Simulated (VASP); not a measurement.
# Si31Se (a cell with a defect) in VASP: a series of runs

The runs below take Si31Se (a cell with a defect) through single point, with r2SCAN, PBE.

Program: VASP 6.6.1. These are calculated values, not measurements. Logs are shortened: lines on timing, memory, paths and dates and some standing lists are left out, and cuts for length are marked.

## (1) The cell of the first run

The cell holds a defect, 32 atoms: a = 9.474 Å, b = 9.474 Å, c = 9.474 Å, α = 109.47°, β = 109.47°, γ = 109.47°.

## (2) Single point, r2SCAN

POSCAR

```
Si31Se
1.0
   -5.4697269702      5.4697269702      5.4697269702
    5.4697269702     -5.4697269702      5.4697269702
    5.4697269702      5.4697269702     -5.4697269702
Si Se
31 1
Direct
   -0.0002616122      0.0000357868      0.2499359454
   -0.0002756784      0.2508783628     -0.0006614844
    0.0007683916      0.5005119687      0.7505246872
    0.0007528498      0.7513966599      0.4998880278
    0.2507496990      0.0000329764     -0.0006424552
    0.2494191876      0.2497409316      0.7495248092
    0.2345924995      0.5005572032      0.4998031045
    0.2493996495      0.7502641169      0.2490246889
    0.5002399287      0.0010251632      0.7505051116
    0.5002712182      0.2348500848      0.4998617055
    0.5002272301      0.5006186369      0.2338938974
    0.5003093336      0.7512913277      0.0002794000
    0.7511479859      0.0010819918      0.4998027926
    0.7499211530      0.2497715178      0.2489753905
    0.7511134401      0.5005052059      0.0002820990
    0.7659451889      0.7662722487      0.7654604854
    0.0002545564      0.0005143615      0.4996920377
   -0.0023515505      0.2464129621      0.2456048769
    0.0003337114      0.5005585548     -0.0002556128
    0.0029019001      0.7489870738      0.7482516741
    0.2461306411     -0.0020359545      0.2456000923
    0.2459751041      0.2462394359     -0.0028014086
    0.2518834350      0.5005262481      0.7540109680
    0.2517600163      0.7546904641      0.4997784707
    0.5003930436      0.0005473395     -0.0002523334
    0.5002440641      0.2521867297      0.7540836560
    0.5002614278      0.7548951440      0.2514346590
    0.7486916064      0.0032236260      0.7481749743
    0.7544137305      0.2520890223      0.4997605202
    0.7544981362      0.5006002719      0.2514091708
    0.7486890353      0.7488721784      0.0023075651
    0.5002607683      0.5005942190      0.4997210370
```

INCAR.step1

```
SYSTEM = Si31Se
ALGO     = Normal         ! electronic algorithm
EDIFF    = 1E-5           ! SCF threshold, eV
ENCUT    = 440            ! plane-wave cutoff, eV
GGA      = PE             ! functional
GGA_COMPAT= .FALSE.      
ISMEAR   = -1             ! smearing method
LASPH    = .TRUE.         ! aspherical terms in the spheres
LCHARG   = .FALSE.        ! write CHGCAR
LREAL    = Auto         
LWAVE    = .TRUE.         ! write WAVECAR
NBANDS   = 87             ! bands
NELECT   = 128.0        
NELM     = 120            ! most SCF steps
PREC     = Accurate       ! precision mode
SIGMA    = 0.01           ! smearing width, eV
```

INCAR.step2

```
SYSTEM = Si31Se
ALGO     = Normal         ! electronic algorithm
EDIFF    = 1E-6           ! SCF threshold, eV
ENCUT    = 440            ! plane-wave cutoff, eV
GGA_COMPAT= .FALSE.      
ISIF     = 2              ! what is computed and relaxed
ISMEAR   = -1             ! smearing method
ISTART   = 1            
LASPH    = .TRUE.         ! aspherical terms in the spheres
LCHARG   = .TRUE.         ! write CHGCAR
LELF     = .TRUE.         ! ELF
LMIXTAU  = .TRUE.       
LREAL    = Auto         
LVHAR    = .TRUE.       
LWAVE    = .FALSE.        ! write WAVECAR
METAGGA  = R2SCAN         ! meta-GGA
NBANDS   = 87             ! bands
NELECT   = 128.0        
NELM     = 120            ! most SCF steps
PREC     = Accurate       ! precision mode
SIGMA    = 0.01           ! smearing width, eV
```

KPOINTS

```
Automatic mesh
0
Gamma
  1 1 1
  0.25 0.25 0.25
```

Potentials or basis: VASP PAW PBE potentials, release 64 (Si, Se).

The run is started by

```
$ cat potpaw_PBE.64/Si/POTCAR potpaw_PBE.64/Se/POTCAR > POTCAR
$ cp INCAR.step1 INCAR
$ mpirun -np 1 vasp_std > vasp.out
$ cp INCAR.step2 INCAR
$ mpirun -np 1 vasp_std > vasp.out
```

OUTCAR:

```text
SYSTEM = Si31Se
   EDIFF = 1E-6
   ENCUT = 440
   ISIF = 2
   ISMEAR = -1
   ISTART = 1
   LASPH = .TRUE.
   LREAL = Auto
   METAGGA = R2SCAN
   NELECT = 128.0
   NELM = 120
   PREC = Accurate

 ion  position               nearest neighbor table
   1  1.000  0.000  0.250-  18 2.35  21 2.35  17 2.36  31 2.37
   2  1.000  0.251  0.999-  18 2.35  22 2.35  19 2.36  28 2.37
   3  0.001  0.501  0.751-  29 2.35  20 2.35  19 2.36  23 2.37
   4  0.001  0.751  0.500-  20 2.35  30 2.35  17 2.36  24 2.37
   5  0.251  0.000  0.999-  21 2.35  22 2.35  25 2.36  20 2.37
   6  0.249  0.250  0.750-  23 2.35  26 2.35  17 2.36  22 2.37
[... 24 lines left out ...]
  31  0.749  0.749  0.002-  15 2.35  12 2.35  16 2.36   1 2.37
  32  0.500  0.501  0.500-   7 2.52  16 2.52  10 2.52  11 2.52

  LATTYP: Found a body centered cubic cell.
 ALAT       =    10.9394539404

  Lattice vectors:

 A1 = (  -5.4697269702,   5.4697269702,   5.4697269702)
 A2 = (   5.4697269702,  -5.4697269702,   5.4697269702)
 A3 = (   5.4697269702,   5.4697269702,  -5.4697269702)

Analysis of symmetry for initial positions (statically):
=====================================================================
 Subroutine PRICEL returns:
 Original cell was already a primitive cell.

 Routine SETGRP: Setting up the symmetry group for a
 body centered cubic supercell.

 Subroutine GETGRP returns: Found  1 space group operations
 (whereof  1 operations were pure point group operations)
 out of a pool of 48 trial point group operations.

The static configuration has the point symmetry C_1 .

Analysis of symmetry for dynamics (positions and initial velocities):
=====================================================================
 Subroutine PRICEL returns:
 Original cell was already a primitive cell.

 Routine SETGRP: Setting up the symmetry group for a
 body centered cubic supercell.

 Subroutine GETGRP returns: Found  1 space group operations
 (whereof  1 operations were pure point group operations)
 out of a pool of 48 trial point group operations.

The dynamic configuration has the point symmetry C_1 .

 Subroutine INISYM returns: Found  1 space group operations
 (whereof  1 operations are pure point group operations),
 and found     1 'primitive' translations

----------------------------------------------------------------------------------------

                                     Primitive cell

  volume of cell :     654.5713

  direct lattice vectors                    reciprocal lattice vectors
    -5.469726970  5.469726970  5.469726970     0.000000000  0.091412241  0.091412241
     5.469726970 -5.469726970  5.469726970     0.091412241  0.000000000  0.091412241
     5.469726970  5.469726970 -5.469726970     0.091412241  0.091412241  0.000000000

  length of vectors
     9.473845016  9.473845016  9.473845016     0.129276431  0.129276431  0.129276431

  position of ions in fractional coordinates (direct lattice)
     0.999738388  0.000035787  0.249935945
     0.999724322  0.250878363  0.999338516
     0.000768392  0.500511969  0.750524687
     0.000752850  0.751396660  0.499888028
     0.250749699  0.000032976  0.999357545
     0.249419188  0.249740932  0.749524809
[... 24 lines left out ...]
     0.748689035  0.748872178  0.002307565
     0.500260768  0.500594219  0.499721037

  ion indices of the primitive-cell ions
   primitive index   ion index
                 1           1
                 2           2
                 3           3
                 4           4
                 5           5
                 6           6
[... 24 lines left out ...]
                31          31
                32          32

----------------------------------------------------------------------------------------

 KPOINTS: Automatic mesh

Automatic generation of k-mesh.
 Grid dimensions read from file:
 generate k-points for:    1    1    1

 Generating k-lattice:

  Cartesian coordinates                     Fractional coordinates (reciprocal lattice)
     0.000000000  0.091412241  0.091412241     1.000000000  0.000000000  0.000000000
     0.091412241  0.000000000  0.091412241     0.000000000  1.000000000  0.000000000
     0.091412241  0.091412241  0.000000000     0.000000000  0.000000000  1.000000000

  Length of vectors
     0.129276431  0.129276431  0.129276431

  Shift w.r.t. Gamma in fractional coordinates (k-lattice)
     0.250000000  0.250000000  0.250000000

 Subroutine IBZKPT returns following result:
 ===========================================

 Found      1 irreducible k-points:

 Following reciprocal coordinates:
            Coordinates               Weight
  0.250000  0.250000  0.250000      2.000000
   k-points           NKPTS =      1   k-points in BZ     NKDIM =      1   number of bands    NBANDS=     87
   number of dos      NEDOS =    301   number of ions     NIONS =     32
   total plane-waves  NPLWV = 343000
   dimension x,y,z NGX =    70 NGY =   70 NGZ =   70
   dimension x,y,z NGXF=   140 NGYF=  140 NGZF=  140
   ions per type =              31   1
   NGX,Y,Z   is equivalent  to a cutoff of  12.28, 12.28, 12.28 a.u.
   NGXF,Y,Z  is equivalent  to a cutoff of  24.57, 24.57, 24.57 a.u.
 SYSTEM =  Si31Se
   PREC   = accura    normal or accurate (medium, high low for compatibility)
   ISTART =      1    job   : 0-new  1-cont  2-samecut
   ICHARG =      0    charge: 1-file 2-atom 10-const
   ISPIN  =      1    spin polarized calculation?
   LNONCOLLINEAR =      F non collinear calculations
   LSORBIT =      F    spin-orbit coupling
   LASPH  =      T    aspherical Exc in radial PAW
   ENCUT  =  440.0 eV  32.34 Ry    5.69 a.u.  16.20 16.20 16.20*2*pi/ulx,y,z
   NELM   =    120;   NELMIN=  2; NELMDL=  0     # of ELM steps
   EDIFF  = 0.1E-05   stopping-criterion for ELM
   LREAL  =      T    real-space projection
   EDIFFG = 0.1E-04   stopping-criterion for IOM
   NSW    =      0    number of steps for IOM
   IBRION =     -1    ionic relax: 0-MD 1-quasi-New 2-CG
   NFREE  =      0    steps in history (QN), initial steepest desc. (CG)
   ISIF   =      2    stress and relaxation
   ISYM   =      2    0-nonsym 1-usesym 2-fastsym
   POTIM  = 0.5000    time-step for ionic-motion
   TEBEG  =    0.0;   TEEND  =   0.0 temperature during run
   PSTRESS=    0.0 pullay stress
   NELECT =     128.0000    total number of electrons
   NUPDOWN=      -1.0000    fix difference up-down
   EMIN   =  10.00;   EMAX   =-10.00  energy-range for DOS
   EFERMI =   0.00;   METHOD = LEGACY
   ISMEAR =    -1;   SIGMA  =   0.01  broadening in eV -4-tet -1-fermi 0-gaus
   EFERMI_NEDOS =   21; number of points for ismear=-14 and -15
   IALGO  =     38    algorithm
   IMIX   =      4    mixing-type and parameters
     AMIX     =   0.40;   BMIX     =  1.00
     AMIX_MAG =   1.60;   BMIX_MAG =  1.00
  volume/ion in A,a.u.               =      20.46       138.04
  Fermi-wavevector in a.u.,A,eV,Ry     =   0.950224  1.795662 12.285041  0.902925
  Thomas-Fermi vector in A             =   2.078580
   LORBIT       =      0    0 simple, 1 ext, 2 COOP (PROOUT), +10 PAW based schemes
   METAGGA = R2SCAN    functional components
   LHFCALC =     F    Hartree Fock is set to
   AEXX    =    0.0000 exact exchange contribution
   IVDW    =     0    specifies the selected vdW correction
   LEPSILON=     F    determine dielectric tensor
   LRPA    =     F    only Hartree local field effects (RPA)
 non-spin polarized calculation
  energy-cutoff  :      440.00
  volume of cell :      654.57
 maximum number of plane-waves:     13700
 NGX is ok and might be reduce to    64
   NGX = 33   NGY = 33   NGZ = 33

 number of electron     128.0000004 magnetization

 Free energy of the ion-electron system (eV)
  ---------------------------------------------------
  ext. energy  EPLUGINS =         0.00000000
  ---------------------------------------------------
  free energy    TOTEN  =      -295.00616897 eV

  energy without entropy =     -295.00616897  energy(sigma->0) =     -295.00616897

 E-fermi :   5.0754     XC(G=0):  -9.7164

 val. band max:        4.8025419507   @ k =   0.2500   0.2500   0.2500
 cond. band min:       6.1291214815   @ k =   0.2500   0.2500   0.2500
 fundamental gap:      1.3265795308
 Fermi energy:         5.0753897617

 k-point     1 :       0.2500    0.2500    0.2500
  band No.  band energies     occupation
      1      -9.8533      2.00000
      2      -5.9761      2.00000
      3      -5.9757      2.00000
      4      -5.9756      2.00000
      5      -5.4601      2.00000
      6      -4.2147      2.00000
[... 68 lines left out ...]
     75       7.4694      0.00000
     76       7.4698      0.00000
 [bands above 76 left out]

------------------------ aborting loop because EDIFF is reached ----------------------------------------

  FORCE on cell =-STRESS in cart. coord.  units (eV):
  Direction    XX          YY          ZZ          XY          YZ          ZX
  --------------------------------------------------------------------------------------
  -------------------------------------------------------------------------------------
  Total      -21.9063356    -21.9011596    -21.8985172      0.0035423     -0.0064876     -0.0049436
  in kB      -53.6195768    -53.6069077    -53.6004401      0.0086705     -0.0158796     -0.0121004
  external PRESSURE =     -53.6089748 kB  Pullay stress =       0.0000000 kB

 VOLUME and BASIS-vectors are now :
 -----------------------------------------------------------------------------
  energy-cutoff  :      440.00
  volume of cell :      654.57
      direct lattice vectors                 reciprocal lattice vectors
    -5.469726970  5.469726970  5.469726970     0.000000000  0.091412241  0.091412241
     5.469726970 -5.469726970  5.469726970     0.091412241  0.000000000  0.091412241
     5.469726970  5.469726970 -5.469726970     0.091412241  0.091412241  0.000000000

 POSITION                                       TOTAL-FORCE (eV/Angst)
 -----------------------------------------------------------------------------------
     -4.10102      6.83518      4.10141         0.009282      0.010005      0.001823
      1.37013      9.56209      1.37435        -0.001190      0.004471      0.008106
      6.83863      1.37170     -1.36330         0.007102     -0.005617     -0.004184
      6.84007     -1.37157      1.37980        -0.001549     -0.007448     -0.002201
      4.09486      6.83756     -4.09450         0.005023     -0.004786      0.003102
      4.10146      4.09794     -1.36943        -0.007269     -0.005414      0.000082
[... 24 lines left out ...]
      0.01362      0.01162      8.17863        -0.005204     -0.008982      0.011455
      2.73516      2.73151      2.74107        -0.002018      0.002408     -0.001066
 -----------------------------------------------------------------------------------
    total drift:                               -0.001682      0.003650     -0.002204

  FREE ENERGIE OF THE ION-ELECTRON SYSTEM (eV)
  ---------------------------------------------------
  free  energy   TOTEN  =      -295.0061689735 eV

  energy  without entropy=     -295.0061689735  energy(sigma->0) =     -295.00616897
```

It took 7 min on 1 thread of Intel Xeon 8481C, shared host; peak memory 0.77 GiB.

What came out:

```
Free energy   : -295.0062 eV
Largest force : 0.025 eV/Å
```

Forces in eV/Å, atoms in the order of the input:
```
Si   0.009  0.010  0.002
Si  -0.001  0.004  0.008
Si   0.007 -0.006 -0.004
Si  -0.002 -0.007 -0.002
Si   0.005 -0.005  0.003
Si  -0.007 -0.005  0.000
Si   0.004 -0.002 -0.004
Si  -0.008  0.006 -0.002
Si  -0.002  0.005 -0.005
Si  -0.002  0.002 -0.003
Si  -0.003  0.001  0.000
Si   0.001 -0.006  0.008
Si  -0.005  0.002 -0.005
Si   0.004 -0.001 -0.003
Si  -0.002 -0.003  0.008
Si   0.003  0.003  0.006
Si   0.001  0.001  0.006
Si   0.015  0.011  0.004
Si   0.002 -0.002 -0.004
Si   0.016 -0.005 -0.009
Si   0.013  0.013  0.005
Si   0.008  0.008  0.021
Si  -0.009 -0.017  0.009
Si  -0.006  0.010 -0.011
Si  -0.002  0.000 -0.005
Si  -0.021 -0.010  0.008
Si  -0.020  0.008 -0.011
Si  -0.009  0.018 -0.013
Si   0.010 -0.008 -0.010
Si   0.009 -0.017 -0.008
Si  -0.005 -0.009  0.011
Se  -0.002  0.002 -0.001
```

Levels at points of the mesh, in eV from the Fermi level:
```tsv
k point	band 62	band 63	band 64	band 65	band 66	band 67
(0.25, 0.25, 0.25)	-0.27	-0.27	-0.27	1.05	1.96	1.96
```

Caveat: the k points lie up to 0.81 Å⁻¹ apart, too coarse for converged energies, forces and pressures; the cell carries a net charge on a neutralising background, which shifts energy and pressure; the cell is charged against a uniform background, so pressure and absolute levels hang on convention; the PAW data sets were made with another functional, which shifts forces and pressure a little.

## (3) Single point, PBE

INCAR

```
SYSTEM = Si31Se
  PREC = Accurate
  ENCUT = 400
  EDIFF = 1E-6
  ISMEAR = 0
  SIGMA = 0.01
  LREAL = Auto
  LASPH = .True.
  NELM = 120
  ALGO = Normal
  ISIF = 2
  LWAVE = .False.
  LCHARG = .False.
  GGA = PE
  NBANDS = 87
  NELECT = 128.0
  GGA_COMPAT = .False.
```

KPOINTS is that of step 2.

POSCAR, as its differences from that of step 2:

```diff
@@ -2,5 +2,5 @@
 1.0
-   -5.4697269702      5.4697269702      5.4697269702
-    5.4697269702     -5.4697269702      5.4697269702
-    5.4697269702      5.4697269702     -5.4697269702
+   -5.4697269700      5.4697269700      5.4697269700
+    5.4697269700     -5.4697269700      5.4697269700
+    5.4697269700      5.4697269700     -5.4697269700
 Si Se
```

Potentials or basis: VASP PAW PBE potentials, release 64 (Si, Se).

The run is started by

```
$ cat potpaw_PBE.64/Si/POTCAR potpaw_PBE.64/Se/POTCAR > POTCAR
$ mpirun -np 1 vasp_std > vasp.out
```

Run time: 2.1 min. Hardware: 1 thread of Intel Xeon 8481C, shared host; peak memory 0.53 GiB.

The run converged. Its results:

* Free energy: -180.2479 eV
* Largest force: 0.035 eV/Å

Forces on the atoms (eV/Å):
```
Si   0.006  0.008  0.000
Si  -0.002  0.001  0.006
Si   0.004 -0.002 -0.002
Si  -0.002 -0.006 -0.001
Si   0.001 -0.004  0.002
Si  -0.006 -0.004 -0.004
Si   0.020 -0.018 -0.021
Si  -0.006  0.002 -0.001
Si   0.001  0.002 -0.002
Si  -0.018  0.019 -0.019
Si  -0.019 -0.017  0.016
Si   0.004 -0.005  0.007
Si  -0.003  0.001 -0.003
Si   0.000  0.000 -0.002
Si  -0.001  0.002  0.007
Si   0.019  0.019  0.023
Si   0.000  0.001  0.007
Si   0.003  0.003 -0.005
Si   0.002 -0.002 -0.002
Si   0.004  0.003 -0.004
Si   0.004  0.001 -0.003
Si   0.000  0.001  0.007
Si  -0.001 -0.004  0.001
Si   0.001  0.003  0.000
Si  -0.002  0.000 -0.003
Si  -0.008 -0.002 -0.001
Si  -0.007  0.002 -0.005
Si  -0.002  0.005 -0.006
Si   0.003  0.000  0.000
Si   0.002 -0.005 -0.002
Si   0.003  0.000 -0.002
Se  -0.002 -0.004  0.013
```

Levels at points of the mesh, in eV from the Fermi level:
| k point | band 61 | band 62 | band 63 | band 64 | band 65 | band 66 | band 67 | band 68 |
| --- | --- | --- | --- | --- | --- | --- | --- | --- |
| (0.25, 0.25, 0.25) | -0.08 | -0.05 | -0.05 | -0.05 | 1.03 | 1.93 | 1.93 | 1.93 |

Caveat: the k points lie up to 0.81 Å⁻¹ apart, too coarse for converged energies, forces and pressures; the cell carries a net charge on a neutralising background, which shifts energy and pressure; the cell is charged against a uniform background, so pressure and absolute levels hang on convention.

## (4) Single point, PBE

INCAR

```
SYSTEM = Si31Se
ALGO = Normal ; EDIFF = 1E-6
ENCUT = 400 ; GGA = PE
GGA_COMPAT = .FALSE. ; ISIF = 2
ISMEAR = 0 ; LASPH = .TRUE.
LCHARG = .FALSE. ; LREAL = Auto
LWAVE = .FALSE. ; NBANDS = 87
NELECT = 128.0 ; NELM = 120
PREC = Accurate ; SIGMA = 0.01
```

KPOINTS is that of step 3.

POSCAR, as its differences from that of step 3:

```diff
@@ -2,5 +2,5 @@
 1.0
-   -5.4697269700      5.4697269700      5.4697269700
-    5.4697269700     -5.4697269700      5.4697269700
-    5.4697269700      5.4697269700     -5.4697269700
+   -5.4697269702      5.4697269702      5.4697269702
+    5.4697269702     -5.4697269702      5.4697269702
+    5.4697269702      5.4697269702     -5.4697269702
 Si Se
```

The run is started by

```
$ cat potpaw_PBE.64/Si/POTCAR potpaw_PBE.64/Se/POTCAR > POTCAR
$ mpirun -np 1 vasp_std > vasp.out
```

It used 98 s of CPU time on 1 thread of Intel(R) Xeon(R) Processor (Emerald Rapids), with other jobs on the host.

It converged, with:

```yaml
Free_energy: -180.2479 eV
Largest_force: 0.035 eV/Å
```

Forces in eV/Å, atoms in the order of the input:
```
Si   0.006  0.008  0.000
Si  -0.002  0.001  0.006
Si   0.004 -0.002 -0.002
Si  -0.002 -0.006 -0.001
Si   0.001 -0.004  0.002
Si  -0.006 -0.004 -0.004
Si   0.020 -0.018 -0.021
Si  -0.006  0.002 -0.001
Si   0.001  0.002 -0.002
Si  -0.018  0.019 -0.019
Si  -0.019 -0.017  0.016
Si   0.004 -0.005  0.007
Si  -0.003  0.001 -0.003
Si   0.000  0.000 -0.002
Si  -0.001  0.002  0.007
Si   0.019  0.019  0.023
Si   0.000  0.001  0.007
Si   0.003  0.003 -0.005
Si   0.002 -0.002 -0.002
Si   0.004  0.003 -0.004
Si   0.004  0.001 -0.003
Si   0.000  0.001  0.007
Si  -0.001 -0.004  0.001
Si   0.001  0.003  0.000
Si  -0.002  0.000 -0.003
Si  -0.008 -0.002 -0.001
Si  -0.007  0.002 -0.005
Si  -0.002  0.005 -0.006
Si   0.003  0.000  0.000
Si   0.002 -0.005 -0.002
Si   0.003  0.000 -0.002
Se  -0.002 -0.004  0.013
```

Levels at points of the mesh, in eV from the Fermi level:
```
           k point  band 61  band 62  band 63  band 64  band 65  band 66  band 67  band 68
(0.25, 0.25, 0.25)    -0.08    -0.05    -0.05    -0.05     1.03     1.93     1.93     1.93
```

Caveat: the k points lie up to 0.81 Å⁻¹ apart, too coarse for converged energies, forces and pressures; the cell carries a net charge on a neutralising background, which shifts energy and pressure; the cell is charged against a uniform background, so pressure and absolute levels hang on convention.
